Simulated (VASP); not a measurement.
# KCeS2: structure and properties in VASP, part 5 of 11

What structure and properties does PBEsol + U give KCeS2, and how near are they to the measured ones? The start is a computed cell from the Materials Project.

VASP 6.6.1, plane waves and PAW; the level of theory is named at each step.

Still holding for the runs below: The cell holds one magnetic atom, so no antiferromagnetic order fits into it. Experiment finds antiferromagnetic order in this phase (below 0.38 K, arxiv:2005.06300), so this ferromagnetic run describes another state. DFT+U on an f shell has many metastable occupations, and no search among them was made.

So far, gap on the k-mesh (eV): step 2 (magnetic order: ferromagnetic) 2.29; step 6 (relaxing cell and atoms (PBEsol + U)) 2.29.

### Step 8. Single point with fields (PBEsol + U)

Level of this step: PBEsol, DFT+U (Ce f 6 eV), spin-polarised from a ferromagnetic start (one magnetic atom a cell); plane waves and PAW (K_sv, Ce, S) (VASP).

A single point on the relaxed cell gives a clean self-consistent state, with density, ELF and potential written out.

Input file INCAR:

```
SYSTEM = KCeS2
PREC = Accurate
ENCUT = 400
EDIFF = 1E-06
NELM = 150
ISMEAR = 0
SIGMA = 0.05
LREAL = .FALSE.
ALGO = Normal
GGA = PS
NBANDS = 25
ISPIN = 2
MAGMOM = 0 1 0 0
LDAU = .TRUE.
LDAUTYPE = 2
LDAUL = -1 3 -1
LDAUU = 0 6 0
LDAUJ = 0 0 0
LDAUPRINT = 1
LASPH = .TRUE.
LMAXMIX = 6
AMIX = 0.2
BMIX = 1E-04
AMIX_MAG = 0.8
BMIX_MAG = 1E-04
LORBIT = 11
LWAVE = .FALSE.
LCHARG = .TRUE.
ISIF = 2
LELF = .TRUE.
LVHAR = .TRUE.
```

Input file POSCAR:

```
KCeS2
1.0
    2.1041055605      1.2148059118      7.2583261421
   -2.1041055605      1.2148059118      7.2583261421
    0.0000000000     -2.4296118235      7.2583261421
K Ce S
1 1 2
Direct
    0.5000000000      0.5000000000      0.5000000000
    0.0000000000      0.0000000000      0.0000000000
    0.2629669045      0.2629669045      0.2629669045
    0.7370330955      0.7370330955      0.7370330955
```

Input file KPOINTS:

```
Automatic mesh
0
Gamma
7 7 7
0 0 0
```

The projector-augmented-wave data sets are K_sv, Ce and S (PBE family, release 64).

On the command line:

```bash
$ mpirun -np 8 vasp_std
```

The program printed:

```text
[banner, memory and clock lines left out]
running    8 mpi-ranks, on    1 nodes
 distrk:  each k-point on    8 cores,    1 groups
 distr:  one band on    1 cores,    8 groups

 POSCAR found type information on POSCAR K CeS
 POSCAR found :  3 types and       4 ions
 [... a notice as in an earlier step ...]

 [... a notice as in an earlier step ...]

 LDA part: xc-table for (Slater+PW92), standard interpolation
|                                                                             |
|           W    W    AA    RRRRR   N    N  II  N    N   GGGG   !!!           |
|           W    W   A  A   R    R  NN   N  II  NN   N  G    G  !!!           |
|           W    W  A    A  R    R  N N  N  II  N N  N  G       !!!           |
|           W WW W  AAAAAA  RRRRR   N  N N  II  N  N N  G  GGG   !            |
|           WW  WW  A    A  R   R   N   NN  II  N   NN  G    G                |
|           W    W  A    A  R    R  N    N  II  N    N   GGGG   !!!           |
|                                                                             |
|     The number of bands has been changed from the values supplied in        |
|     The orbitals not found in the WAVECAR file will be initialized with     |
|     random numbers, which is usually adequate. For correlated               |
|     calculations, however, you should redo the groundstate calculation.     |
|     I found NBANDS = 25. Now, NBANDS = 32.                                  |
|                                                                             |

 POSCAR, INCAR and KPOINTS ok, starting setup
 FFT: planning ... GRIDC
 FFT: planning ... GRID_SOFT
 FFT: planning ... GRID
 WAVECAR not read
 entering main loop
       N       E                     dE             d eps       ncg     rms          rms(c)
DAV:   1     0.280775353747E+03    0.28078E+03   -0.11039E+04  5632   0.847E+02
DAV:   2     0.136081771434E+02   -0.26717E+03   -0.23156E+03  6368   0.228E+02
DAV:   3    -0.209630109114E+02   -0.34571E+02   -0.33911E+02  7320   0.887E+01
DAV:   4    -0.230057030418E+02   -0.20427E+01   -0.20351E+01  8896   0.176E+01
DAV:   5    -0.231032243882E+02   -0.97521E-01   -0.97428E-01  9056   0.361E+00    0.113E+01
DAV:   6    -0.209300589912E+02    0.21732E+01   -0.35720E+00  7792   0.929E+00    0.669E+00
DAV:   7    -0.210145391195E+02   -0.84480E-01   -0.10801E+00  9320   0.379E+00    0.634E+00
DAV:   8    -0.213906728346E+02   -0.37613E+00   -0.24765E+00  8568   0.471E+00    0.557E+00
DAV:   9    -0.222900705454E+02   -0.89940E+00   -0.64870E-01  8976   0.263E+00    0.453E+00
DAV:  10    -0.223126507665E+02   -0.22580E-01   -0.76316E-01  8928   0.535E+00    0.238E+00
DAV:  11    -0.228572772038E+02   -0.54463E+00   -0.10752E-01  9168   0.276E+00    0.112E+00
DAV:  12    -0.228765976190E+02   -0.19320E-01   -0.15321E-02  8232   0.764E-01    0.640E-01
DAV:  13    -0.228761381030E+02    0.45952E-03   -0.25118E-02  7760   0.983E-01    0.239E-01
DAV:  14    -0.228771558690E+02   -0.10178E-02   -0.17763E-03  7432   0.190E-01    0.180E-01
DAV:  15    -0.228793507977E+02   -0.21949E-02   -0.52774E-04  8944   0.175E-01    0.108E-01
DAV:  16    -0.228803045794E+02   -0.95378E-03   -0.19301E-04  9320   0.123E-01    0.753E-02
DAV:  17    -0.228809841599E+02   -0.67958E-03   -0.39127E-04  8472   0.184E-01    0.382E-02
DAV:  18    -0.228811146808E+02   -0.13052E-03   -0.12713E-04  8216   0.573E-02    0.326E-02
DAV:  19    -0.228812933049E+02   -0.17862E-03   -0.58598E-05  8048   0.992E-02    0.269E-02
DAV:  20    -0.228814364099E+02   -0.14310E-03   -0.12730E-04  8488   0.133E-01    0.229E-02
DAV:  21    -0.228815149043E+02   -0.78494E-04   -0.82897E-05  8664   0.751E-02    0.150E-02
DAV:  22    -0.228815446578E+02   -0.29753E-04   -0.33079E-05  8456   0.673E-02    0.893E-03
DAV:  23    -0.228815526419E+02   -0.79841E-05   -0.11147E-05  6520   0.166E-02    0.360E-03
DAV:  24    -0.228815533226E+02   -0.68063E-06   -0.13413E-06  7272   0.102E-02
   1 F= -.22881553E+02 E0= -.22881553E+02  d E =-.462490E-14  mag=     1.0000
```

Elapsed: 7.1 min, on 8 MPI ranks of Intel Xeon Platinum 8259CL at 2.50GHz (Skylake/Cascade Lake), shared host; peak memory 1.7 GiB; 37 min of CPU time.

From OUTCAR (step 8):

```text
   k-points           NKPTS =     44   k-points in BZ     NKDIM =     44   number of bands    NBANDS=     32

   NELECT =      33.0000    total number of electrons

atom =   2  type =  2  l = 3

 onsite density matrix

spin component  1

  0.4318 -0.0000  0.0000  0.4773  0.0000  0.0000  0.0000
 -0.0000  0.0120 -0.0000 -0.0000  0.0030  0.0000 -0.0000
  0.0000 -0.0000  0.0048  0.0000  0.0000  0.0030  0.0000
  0.4773 -0.0000  0.0000  0.5700  0.0000  0.0000 -0.0000
  0.0000  0.0030  0.0000  0.0000  0.0048 -0.0000  0.0000
  0.0000  0.0000  0.0030  0.0000 -0.0000  0.0120 -0.0000
  0.0000 -0.0000  0.0000 -0.0000  0.0000 -0.0000  0.0047

spin component  2

  0.0095 -0.0000 -0.0000 -0.0077  0.0000  0.0000  0.0000
 -0.0000  0.0103 -0.0000 -0.0000  0.0024  0.0000 -0.0000
 -0.0000 -0.0000  0.0043  0.0000  0.0000  0.0024  0.0000
 -0.0077 -0.0000  0.0000  0.0065  0.0000  0.0000 -0.0000
  0.0000  0.0024  0.0000  0.0000  0.0043 -0.0000  0.0000
  0.0000  0.0000  0.0024  0.0000 -0.0000  0.0103 -0.0000
  0.0000 -0.0000  0.0000 -0.0000  0.0000 -0.0000  0.0044

 occupancies and eigenvectors

  o =  0.0002  v =  0.0000  0.0000  0.0000  0.0000  0.0000  0.0000  0.0000  0.6336  0.0000  0.0000  0.7736 -0.0000 -0.0000  0.0000      0.0000  0.0000  0.0000  0.0000  0.0000  0.0000  0.0000  0.0000  0.0000  0.0000  0.0000  0.0000  0.0000  0.0000
  o =  0.0035  v =  0.0000  0.0000  0.0000  0.0000  0.0000  0.0000  0.0000 -0.0000  0.3345  0.0000 -0.0000 -0.9424 -0.0000  0.0000      0.0000  0.0000  0.0000  0.0000  0.0000  0.0000  0.0000  0.0000  0.0000  0.0000  0.0000  0.0000  0.0000  0.0000
  o =  0.0035  v =  0.0000  0.0000  0.0000  0.0000  0.0000  0.0000  0.0000  0.0000  0.0000 -0.9424  0.0000 -0.0000  0.3345  0.0000      0.0000  0.0000  0.0000  0.0000  0.0000  0.0000  0.0000  0.0000  0.0000  0.0000  0.0000  0.0000  0.0000  0.0000
  o =  0.0037  v =  0.0000 -0.3389 -0.0000  0.0000  0.9408  0.0000 -0.0000  0.0000  0.0000  0.0000  0.0000  0.0000  0.0000  0.0000      0.0000  0.0000  0.0000  0.0000  0.0000  0.0000  0.0000  0.0000  0.0000  0.0000  0.0000  0.0000  0.0000  0.0000
  o =  0.0037  v = -0.0000 -0.0000  0.9408 -0.0000  0.0000 -0.3389 -0.0000  0.0000  0.0000  0.0000  0.0000  0.0000  0.0000  0.0000      0.0000  0.0000  0.0000  0.0000  0.0000  0.0000  0.0000  0.0000  0.0000  0.0000  0.0000  0.0000  0.0000  0.0000
  o =  0.0044  v =  0.0000  0.0000  0.0000  0.0000  0.0000  0.0000  0.0000  0.0000 -0.0000  0.0000 -0.0000  0.0000 -0.0000  1.0000      0.0000  0.0000  0.0000  0.0000  0.0000  0.0000  0.0000  0.0000  0.0000  0.0000  0.0000  0.0000  0.0000  0.0000
  o =  0.0047  v =  0.0000  0.0000 -0.0000 -0.0000 -0.0000  0.0000 -1.0000  0.0000  0.0000  0.0000  0.0000  0.0000  0.0000  0.0000      0.0000  0.0000  0.0000  0.0000  0.0000  0.0000  0.0000  0.0000  0.0000  0.0000  0.0000  0.0000  0.0000  0.0000
  o =  0.0111  v =  0.0000  0.0000  0.0000  0.0000  0.0000  0.0000  0.0000  0.0000  0.0000  0.3345  0.0000  0.0000  0.9424 -0.0000      0.0000  0.0000  0.0000  0.0000  0.0000  0.0000  0.0000  0.0000  0.0000  0.0000  0.0000  0.0000  0.0000  0.0000
  o =  0.0111  v =  0.0000  0.0000  0.0000  0.0000  0.0000  0.0000  0.0000  0.0000  0.9424 -0.0000 -0.0000  0.3345 -0.0000 -0.0000      0.0000  0.0000  0.0000  0.0000  0.0000  0.0000  0.0000  0.0000  0.0000  0.0000  0.0000  0.0000  0.0000  0.0000
  o =  0.0131  v =  0.0000  0.0001  0.3389 -0.0000  0.0000  0.9408 -0.0000  0.0000  0.0000  0.0000  0.0000  0.0000  0.0000  0.0000      0.0000  0.0000  0.0000  0.0000  0.0000  0.0000  0.0000  0.0000  0.0000  0.0000  0.0000  0.0000  0.0000  0.0000
  o =  0.0131  v =  0.0000 -0.9408  0.0000 -0.0000 -0.3389  0.0001  0.0000  0.0000  0.0000  0.0000  0.0000  0.0000  0.0000  0.0000      0.0000  0.0000  0.0000  0.0000  0.0000  0.0000  0.0000  0.0000  0.0000  0.0000  0.0000  0.0000  0.0000  0.0000
  o =  0.0158  v =  0.0000  0.0000  0.0000  0.0000  0.0000  0.0000  0.0000 -0.7736  0.0000  0.0000  0.6336  0.0000  0.0000 -0.0000      0.0000  0.0000  0.0000  0.0000  0.0000  0.0000  0.0000  0.0000  0.0000  0.0000  0.0000  0.0000  0.0000  0.0000
  o =  0.0187  v =  0.7561  0.0000 -0.0000 -0.6545  0.0000 -0.0000  0.0000  0.0000  0.0000  0.0000  0.0000  0.0000  0.0000  0.0000      0.0000  0.0000  0.0000  0.0000  0.0000  0.0000  0.0000  0.0000  0.0000  0.0000  0.0000  0.0000  0.0000  0.0000
  o =  0.9832  v = -0.6545  0.0000 -0.0000 -0.7561 -0.0000 -0.0000  0.0000  0.0000  0.0000  0.0000  0.0000  0.0000  0.0000  0.0000      0.0000  0.0000  0.0000  0.0000  0.0000  0.0000  0.0000  0.0000  0.0000  0.0000  0.0000  0.0000  0.0000  0.0000

 E-fermi :   2.5561

 spin component 1
 k-point     1 :       0.0000    0.0000    0.0000
  band No.  band energies     occupation
    ...
     13       0.7217      1.00000
     14       1.2617      1.00000
     15       2.1033      1.00000
     16       2.2951      1.00000
     17       2.2951      1.00000
     18       5.7274      0.00000
     19       5.7274      0.00000
     20       6.2146      0.00000
     21       6.2509      0.00000
     22       7.3647      0.00000
    ...

 k-point     2 :       0.1429   -0.0000   -0.0000
  band No.  band energies     occupation
    ...
     13       0.8124      1.00000
     14       1.2879      1.00000
     15       1.6858      1.00000
     16       2.1351      1.00000
     17       2.1508      1.00000
     18       5.5819      0.00000
     19       6.0442      0.00000
     20       6.3492      0.00000
     21       6.7645      0.00000
     22       7.0613      0.00000
    ...

  Total        0.0176614      0.0176614     -0.0010308     -0.0000000     -0.0000000      0.0000000
  in kB        0.2541989      0.2541989     -0.0148365     -0.0000000     -0.0000000      0.0000000
  external PRESSURE =       0.1645204 kB  Pullay stress =       0.0000000 kB

 POSITION                                       TOTAL-FORCE (eV/Angst)
 -----------------------------------------------------------------------------------
      0.00000      0.00000     10.88749        -0.000000      0.000000     -0.000000
      0.00000      0.00000      0.00000         0.000000     -0.000000     -0.000000
      0.00000      0.00000      5.72610         0.000000      0.000000      0.000394
      0.00000      0.00000     16.04888         0.000000     -0.000000     -0.000394
 -----------------------------------------------------------------------------------
    total drift:                               -0.000000     -0.000000     -0.000000

  FREE ENERGIE OF THE ION-ELECTRON SYSTEM (eV)
  ---------------------------------------------------
  free  energy   TOTEN  =       -22.8815533226 eV

  energy  without entropy=      -22.8815533226  energy(sigma->0) =      -22.88155332

[... 9 parts as in an earlier step ...]

[... 13 further parts left out ...]
```

With spin, VASP writes an ELF for each channel.

This step gave:

```
SCF cycles   : 24
bands        : 32
Fermi energy : 2.556 eV
pressure     : 0.01645 GPa
```

Valence electrons inside each PAW sphere by angular momentum. Sphere charges, by row:

| atom | s (e) | p (e) | d (e) | f (e) | tot (e) |
| --- | --- | --- | --- | --- | --- |
| K1 | 1.959 | 5.568 | 0.034 | 0 | 7.561 |
| Ce2 | 2.013 | 5.735 | 0.664 | 1.086 | 9.497 |
| S3 | 1.319 | 2.423 | 0 | 0 | 3.743 |
| S4 | 1.319 | 2.423 | 0 | 0 | 3.743 |

Spin density in the ac plane of the conventional cell at fractional y = 0.000, with atoms of K and Ce and S within 0.2 Å of it.

Ten even steps from '_' (-0.03 × 1e-1 e/Å³) to '@' (8.25 × 1e-1 e/Å³), each cell a mean:
```
%%--____________________..++
____________________________
____________________________
____________________________
____________________________
____________________________
____________________________
____________________________
____________________________
____________________________
____________________________
____________________________
____________________________
____________________________
____________________________
____________________________
____________________________
____________________________
____________________________
____________________________
____________________________
____________________________
____________________________
@@==..__________________::##
```
Columns run along a (4.2 Å), rows up along c (21.8 Å), edges of the conventional cell, whose origin can differ from the input's. Atoms in or near the plane, at fractional coordinates: K at (0.00, 0.50), Ce at (0.00, 0.00), S at (0.00, 0.26), S at (0.00, 0.74).

Electrostatic potential energy in the ac plane of the conventional cell at fractional y = 0.000, with atoms of K and Ce and S within 0.2 Å of it. With pseudopotentials it is smooth inside the atoms' cores, unlike the true potential.

Ten even steps from '_' (-62 eV) to '@' (5 eV), each cell a mean:
```
..::==##%%@@@@@@@@@@%%**--::
%%%%@@@@@@@@@@@@@@@@@@@@@@%%
@@@@@@@@@@@@@@@@@@@@@@@@@@@@
@@@@@@@@@@@@@@@@@@@@@@@@@@@@
@@@@@@@@@@@@@@@@@@@@@@@@@@@@
--++##@@@@@@@@@@@@@@@@%%**==
__..++%%@@@@@@@@@@@@@@##::__
@@@@@@@@@@%%%%%%%%@@@@@@@@@@
@@@@@@@@@@@@%%%%%%@@@@@@@@@@
@@@@@@@@@@@@@@@@@@@@@@@@@@@@
@@@@@@@@@@@@@@@@@@@@@@@@@@@@
**##%%%%@@@@@@@@@@@@@@%%####
####%%%%@@@@@@@@@@@@@@%%%%##
@@@@@@@@@@@@@@@@@@@@@@@@@@@@
@@@@@@@@@@@@@@@@@@@@@@@@@@@@
@@@@@@@@@@%%%%%%%%@@@@@@@@@@
##%%@@@@@@@@%%%%%%@@@@@@%%##
____==%%@@@@@@@@@@@@@@##::__
++**%%@@@@@@@@@@@@@@@@@@##**
@@@@@@@@@@@@@@@@@@@@@@@@@@@@
@@@@@@@@@@@@@@@@@@@@@@@@@@@@
@@@@@@@@@@@@@@@@@@@@@@@@@@@@
##%%%%@@@@@@@@@@@@@@@@@@%%%%
__..--**%%@@@@@@@@@@%%++::__
```
Columns run along a (4.2 Å; values clipped at the 3rd and 97th percentile), rows up along c (21.8 Å), edges of the conventional cell, whose origin can differ from the input's. Atoms in or near the plane, at fractional coordinates: K at (0.00, 0.50), Ce at (0.00, 0.00), S at (0.00, 0.26), S at (0.00, 0.74).

ELF of up spins in the ac plane of the conventional cell at fractional y = 0.000, with atoms of K and Ce and S within 0.2 Å of it. It is the smooth field of the valence electrons, not physical close to the nuclei.

Ten even steps from '0' (0.02) to '9' (0.85), each cell a mean:
```
78851234313688
32124788863113
00013444432100
00000011100000
65310011100246
89986200147999
58997300158997
87631123212478
11001123211001
00135677764200
32112567631123
78861000003797
78841011002688
11013678752111
00124666653100
22100123210012
88752122113688
58997300158996
99985200036899
54200022100134
00000011000000
00024555553100
53224688752124
68961123213797
```
Columns run along a (4.2 Å), rows up along c (21.8 Å), edges of the conventional cell, whose origin can differ from the input's. Atoms in or near the plane, at fractional coordinates: K at (0.00, 0.50), Ce at (0.00, 0.00), S at (0.00, 0.26), S at (0.00, 0.74).

In this run the pressure is 0.02 GPa, small enough to go on.

(Part 5 of 11 ends here.)

[Lines on the potential files, build, host, timing and source positions are cut from VASP's logs without a mark.]

[Logs are printed without paths, hosts, clocks, repeated set-up lines and the standing remarks that a program may print on its own settings, such as how far it seeks lower states.]

[Hosts, paths, dates, database ids (printed as entryN), source tags and the programs' standing remarks are cut or masked in the printed files.]

[A measured line is paired with the nearest computed mode of its activity, which favours agreement.]

[In band tables of VASP the shares of atoms and orbitals are scaled to a sum of 1 inside the atoms' spheres.]
